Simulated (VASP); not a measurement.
# BiRh (P6_3/mmc) in VASP: further runs, part 2 of 2

VASP 6.6.1.

## 3. Single point, r2SCAN

This run uses another cell than the first one, of 21.02 Å³/atom.

File POSCAR:

```
BiRh
1.0
    4.1298734093      0.0000000000      0.0000000000
   -2.0649367046      3.5765752869      0.0000000000
    0.0000000000      0.0000000000      5.6913181047
Bi Rh
2 2
Direct
    0.3333333333      0.6666666667      0.2500000000
    0.6666666667      0.3333333333      0.7500000000
    0.0000000000      0.0000000000      0.0000000000
    0.0000000000      0.0000000000      0.5000000000
```

File INCAR.step1:

```
PREC = Accurate ; ENCUT = 520
ISMEAR = 0 ; SIGMA = 0.1
LREAL = False ; LASPH = True
NELM = 80 ; NBANDS = 38
GGA = PE ; ALGO = Normal
EDIFF = 1E-4 ; LWAVE = True
LCHARG = False
```

File INCAR.step2:

```
PREC = Accurate ; ENCUT = 520
EDIFF = 1E-7 ; ISMEAR = 0
SIGMA = 0.1 ; LREAL = False
LASPH = True ; NELM = 80
ALGO = Normal ; ISIF = 2
LWAVE = False ; LCHARG = True
METAGGA = R2SCAN ; LMIXTAU = True
LELF = True ; LVHAR = True
NBANDS = 38 ; ISTART = 1
```

File KPOINTS:

```
regular mesh
0
Gamma
  12 12 8
```

Potentials or basis: VASP PAW PBE potentials, release 64 (Bi_d, Rh_pv).

Run with:

```sh
> cat potpaw_PBE.64/Bi_d/POTCAR potpaw_PBE.64/Rh_pv/POTCAR > POTCAR
> cp INCAR.step1 INCAR
> mpirun -np 1 vasp_std > vasp.out
> cp INCAR.step2 INCAR
> mpirun -np 1 vasp_std > vasp.out
```

OUTCAR:

```text
PREC = Accurate
   ENCUT = 520
   EDIFF = 1E-7
   ISMEAR = 0
   LREAL = False
   LASPH = True
   NELM = 80
   ISIF = 2
   METAGGA = R2SCAN
   ISTART = 1

 ion  position               nearest neighbor table
   1  0.333  0.667  0.250-   3 2.78   4 2.78   3 2.78   4 2.78   3 2.78   4 2.78   2 3.71   2 3.71
                             2 3.71   2 3.71   2 3.71   2 3.71
   2  0.667  0.333  0.750-   3 2.78   4 2.78   3 2.78   4 2.78   3 2.78   4 2.78   1 3.71   1 3.71
                             1 3.71   1 3.71   1 3.71   1 3.71
   3  0.000  0.000  0.000-   1 2.78   2 2.78   2 2.78   1 2.78   2 2.78   1 2.78   4 2.85   4 2.85

   4  0.000  0.000  0.500-   1 2.78   2 2.78   2 2.78   1 2.78   2 2.78   1 2.78   3 2.85   3 2.85

  LATTYP: Found a hexagonal cell.
 ALAT       =     4.1298734093
 C/A-ratio  =     1.3780853650

  Lattice vectors:

 A1 = (   4.1298734093,   0.0000000000,   0.0000000000)
 A2 = (  -2.0649367046,   3.5765752869,   0.0000000000)
 A3 = (   0.0000000000,   0.0000000000,   5.6913181047)

Analysis of symmetry for initial positions (statically):
=====================================================================
 Subroutine PRICEL returns:
 Original cell was already a primitive cell.

 Routine SETGRP: Setting up the symmetry group for a
 hexagonal supercell.

 Subroutine GETGRP returns: Found 24 space group operations
 (whereof 12 operations were pure point group operations)
 out of a pool of 24 trial point group operations.

The static configuration has the point symmetry D_3d.
 The point group associated with its full space group is D_6h.

Analysis of symmetry for dynamics (positions and initial velocities):
=====================================================================
 Subroutine PRICEL returns:
 Original cell was already a primitive cell.

 Routine SETGRP: Setting up the symmetry group for a
 hexagonal supercell.

 Subroutine GETGRP returns: Found 24 space group operations
 (whereof 12 operations were pure point group operations)
 out of a pool of 24 trial point group operations.

The dynamic configuration has the point symmetry D_3d.
 The point group associated with its full space group is D_6h.

 Subroutine INISYM returns: Found 24 space group operations
 (whereof 12 operations are pure point group operations),
 and found     1 'primitive' translations

----------------------------------------------------------------------------------------

                                     Primitive cell

  volume of cell :      84.0653

  direct lattice vectors                    reciprocal lattice vectors
     4.129873409  0.000000000  0.000000000     0.242138173  0.139798539  0.000000000
    -2.064936705  3.576575287  0.000000000     0.000000000  0.279597078  0.000000000
     0.000000000  0.000000000  5.691318105     0.000000000  0.000000000  0.175706222

  length of vectors
     4.129873409  4.129873409  5.691318105     0.279597078  0.279597078  0.175706222

  position of ions in fractional coordinates (direct lattice)
     0.333333333  0.666666667  0.250000000
     0.666666667  0.333333333  0.750000000
     0.000000000  0.000000000  0.000000000
     0.000000000  0.000000000  0.500000000

  ion indices of the primitive-cell ions
   primitive index   ion index
                 1           1
[... 29 lines left out ...]

 Following reciprocal coordinates:
            Coordinates               Weight
  0.000000  0.000000  0.000000      1.000000
  0.083333 -0.000000  0.000000      6.000000
  0.166667 -0.000000  0.000000      6.000000
  0.250000  0.000000  0.000000      6.000000
  0.333333 -0.000000  0.000000      6.000000
  0.416667  0.000000  0.000000      6.000000
[... 16 lines left out ...]
  0.250000  0.000000  0.125000     12.000000
  0.333333 -0.000000  0.125000     12.000000
 [... further k-points ...]
   k-points           NKPTS =     95   k-points in BZ     NKDIM =     95   number of bands    NBANDS=     38
   number of dos      NEDOS =    301   number of ions     NIONS =      4
   total plane-waves  NPLWV =  43008
   dimension x,y,z NGX =    32 NGY =   32 NGZ =   42
   dimension x,y,z NGXF=    64 NGYF=   64 NGZF=   84
   ions per type =               2   2
   NGX,Y,Z   is equivalent  to a cutoff of  12.88, 12.88, 12.27 a.u.
   NGXF,Y,Z  is equivalent  to a cutoff of  25.76, 25.76, 24.54 a.u.
 SYSTEM =  unknown system
   PREC   = accura    normal or accurate (medium, high low for compatibility)
   ISTART =      1    job   : 0-new  1-cont  2-samecut
   ICHARG =      0    charge: 1-file 2-atom 10-const
   ISPIN  =      1    spin polarized calculation?
   LNONCOLLINEAR =      F non collinear calculations
   LSORBIT =      F    spin-orbit coupling
   LASPH  =      T    aspherical Exc in radial PAW
   ENCUT  =  520.0 eV  38.22 Ry    6.18 a.u.   7.68  7.68 10.58*2*pi/ulx,y,z
   NELM   =     80;   NELMIN=  2; NELMDL=  0     # of ELM steps
   EDIFF  = 0.1E-06   stopping-criterion for ELM
   LREAL  =      F    real-space projection
   EDIFFG = 0.1E-05   stopping-criterion for IOM
   NSW    =      0    number of steps for IOM
   IBRION =     -1    ionic relax: 0-MD 1-quasi-New 2-CG
   NFREE  =      0    steps in history (QN), initial steepest desc. (CG)
   ISIF   =      2    stress and relaxation
   ISYM   =      2    0-nonsym 1-usesym 2-fastsym
   POTIM  = 0.5000    time-step for ionic-motion
   TEBEG  =    0.0;   TEEND  =   0.0 temperature during run
   PSTRESS=    0.0 pullay stress
   NELECT =      60.0000    total number of electrons
   NUPDOWN=      -1.0000    fix difference up-down
   EMIN   =  10.00;   EMAX   =-10.00  energy-range for DOS
   EFERMI =   0.00;   METHOD = LEGACY
   ISMEAR =     0;   SIGMA  =   0.10  broadening in eV -4-tet -1-fermi 0-gaus
   EFERMI_NEDOS =   21; number of points for ismear=-14 and -15
   IALGO  =     38    algorithm
   IMIX   =      4    mixing-type and parameters
     AMIX     =   0.40;   BMIX     =  1.00
     AMIX_MAG =   1.60;   BMIX_MAG =  1.00
  volume/ion in A,a.u.               =      21.02       141.83
  Fermi-wavevector in a.u.,A,eV,Ry     =   1.463029  2.764724 29.122641  2.140454
  Thomas-Fermi vector in A             =   2.579172
   LORBIT       =      0    0 simple, 1 ext, 2 COOP (PROOUT), +10 PAW based schemes
   METAGGA = R2SCAN    functional components
   LHFCALC =     F    Hartree Fock is set to
   AEXX    =    0.0000 exact exchange contribution
   IVDW    =     0    specifies the selected vdW correction
   LEPSILON=     F    determine dielectric tensor
   LRPA    =     F    only Hartree local field effects (RPA)
 non-spin polarized calculation
 Gauss-broadening in eV      SIGMA  =   0.10
  energy-cutoff  :      520.00
  volume of cell :       84.07
 maximum number of plane-waves:      2307
 NGX is ok and might be reduce to    32
   NGX = 15   NGY = 15   NGZ = 21

 number of electron      59.9999992 magnetization

 Free energy of the ion-electron system (eV)
  ---------------------------------------------------
  ext. energy  EPLUGINS =         0.00000000
  ---------------------------------------------------
  free energy    TOTEN  =      -166.01710251 eV

  energy without entropy =     -166.00661952  energy(sigma->0) =     -166.01186102

 E-fermi :   9.5889     XC(G=0): -12.6440

 val. band max:        9.5761892356   @ k =   0.2500   0.2500   0.1250
 cond. band min:       9.6099745785   @ k =   0.2500   0.0000   0.5000
 fundamental gap:      0.0337853429
 Fermi energy:         9.5889053809

 k-point     1 :       0.0000    0.0000    0.0000
  band No.  band energies     occupation
      1     -38.0065      2.00000
      2     -37.8064      2.00000
      3     -37.8064      2.00000
      4     -37.7808      2.00000
      5     -37.7808      2.00000
      6     -37.7603      2.00000
[... 973 lines left out ...]
     37      17.5431      0.00000
     38      17.7847      0.00000

 [... further k-points ...]

------------------------ aborting loop because EDIFF is reached ----------------------------------------

  FORCE on cell =-STRESS in cart. coord.  units (eV):
  Direction    XX          YY          ZZ          XY          YZ          ZX
  --------------------------------------------------------------------------------------
  -------------------------------------------------------------------------------------
  Total        0.2547544      0.2547544      0.2374267      0.0000000     -0.0000000      0.0000000
  in kB        4.8552924      4.8552924      4.5250486      0.0000000     -0.0000000      0.0000000
  external PRESSURE =       4.7452111 kB  Pullay stress =       0.0000000 kB

 VOLUME and BASIS-vectors are now :
 -----------------------------------------------------------------------------
  energy-cutoff  :      520.00
  volume of cell :       84.07
      direct lattice vectors                 reciprocal lattice vectors
     4.129873409  0.000000000  0.000000000     0.242138173  0.139798539  0.000000000
    -2.064936705  3.576575287  0.000000000     0.000000000  0.279597078  0.000000000
     0.000000000  0.000000000  5.691318105     0.000000000  0.000000000  0.175706222

 POSITION                                       TOTAL-FORCE (eV/Angst)
 -----------------------------------------------------------------------------------
     -0.00000      2.38438      1.42283        -0.000000     -0.000000      0.000000
      2.06494      1.19219      4.26849         0.000000      0.000000      0.000000
      0.00000      0.00000      0.00000        -0.000000     -0.000000      0.000000
      0.00000      0.00000      2.84566         0.000000     -0.000000      0.000000
 -----------------------------------------------------------------------------------
    total drift:                               -0.000000      0.000000     -0.000000

  FREE ENERGIE OF THE ION-ELECTRON SYSTEM (eV)
  ---------------------------------------------------
  free  energy   TOTEN  =      -166.0171025080 eV

  energy  without entropy=     -166.0066195247  energy(sigma->0) =     -166.01186102
```

It took 12 min on 1 thread of AMD EPYC 9R14 (Zen 4), shared host; peak memory 0.35 GiB.

What came out:

| Property | Result |
| --- | --- |
| Free energy | -166.0171 eV |
| Pressure | 0.5 GPa |
| Band gap on the k mesh | zero (bands 30 and 31 overlap by 2.56 eV) |

Levels at points of the mesh, in eV from the Fermi level:
| k point | band 27 | band 28 | band 29 | band 30 | band 31 | band 32 | band 33 | band 34 |
| --- | --- | --- | --- | --- | --- | --- | --- | --- |
| (0.00, 0.00, 0.00) | -1.06 | -1.06 | 1.28 | 1.28 | 1.37 | 3.36 | 3.73 | 4.59 |
| (0.50, 0.00, 0.00) | -1.91 | -1.68 | -1.25 | -1.04 | -1.02 | 0.06 | 2.94 | 5.34 |
| (0.00, 0.00, 0.50) | -2.16 | -2.16 | -0.23 | -0.23 | 3.44 | 3.44 | 3.44 | 3.44 |
| (0.50, 0.00, 0.50) | -1.83 | -1.83 | -1.58 | -1.58 | 1.53 | 1.53 | 2.65 | 2.65 |

Caveat: the PAW data sets were made with another functional, which shifts forces and pressure a little; spin-orbit coupling is left out, which moves the levels of the heavy elements.

The gap in the log of VASP goes by the Fermi energy; the results here count the filled bands.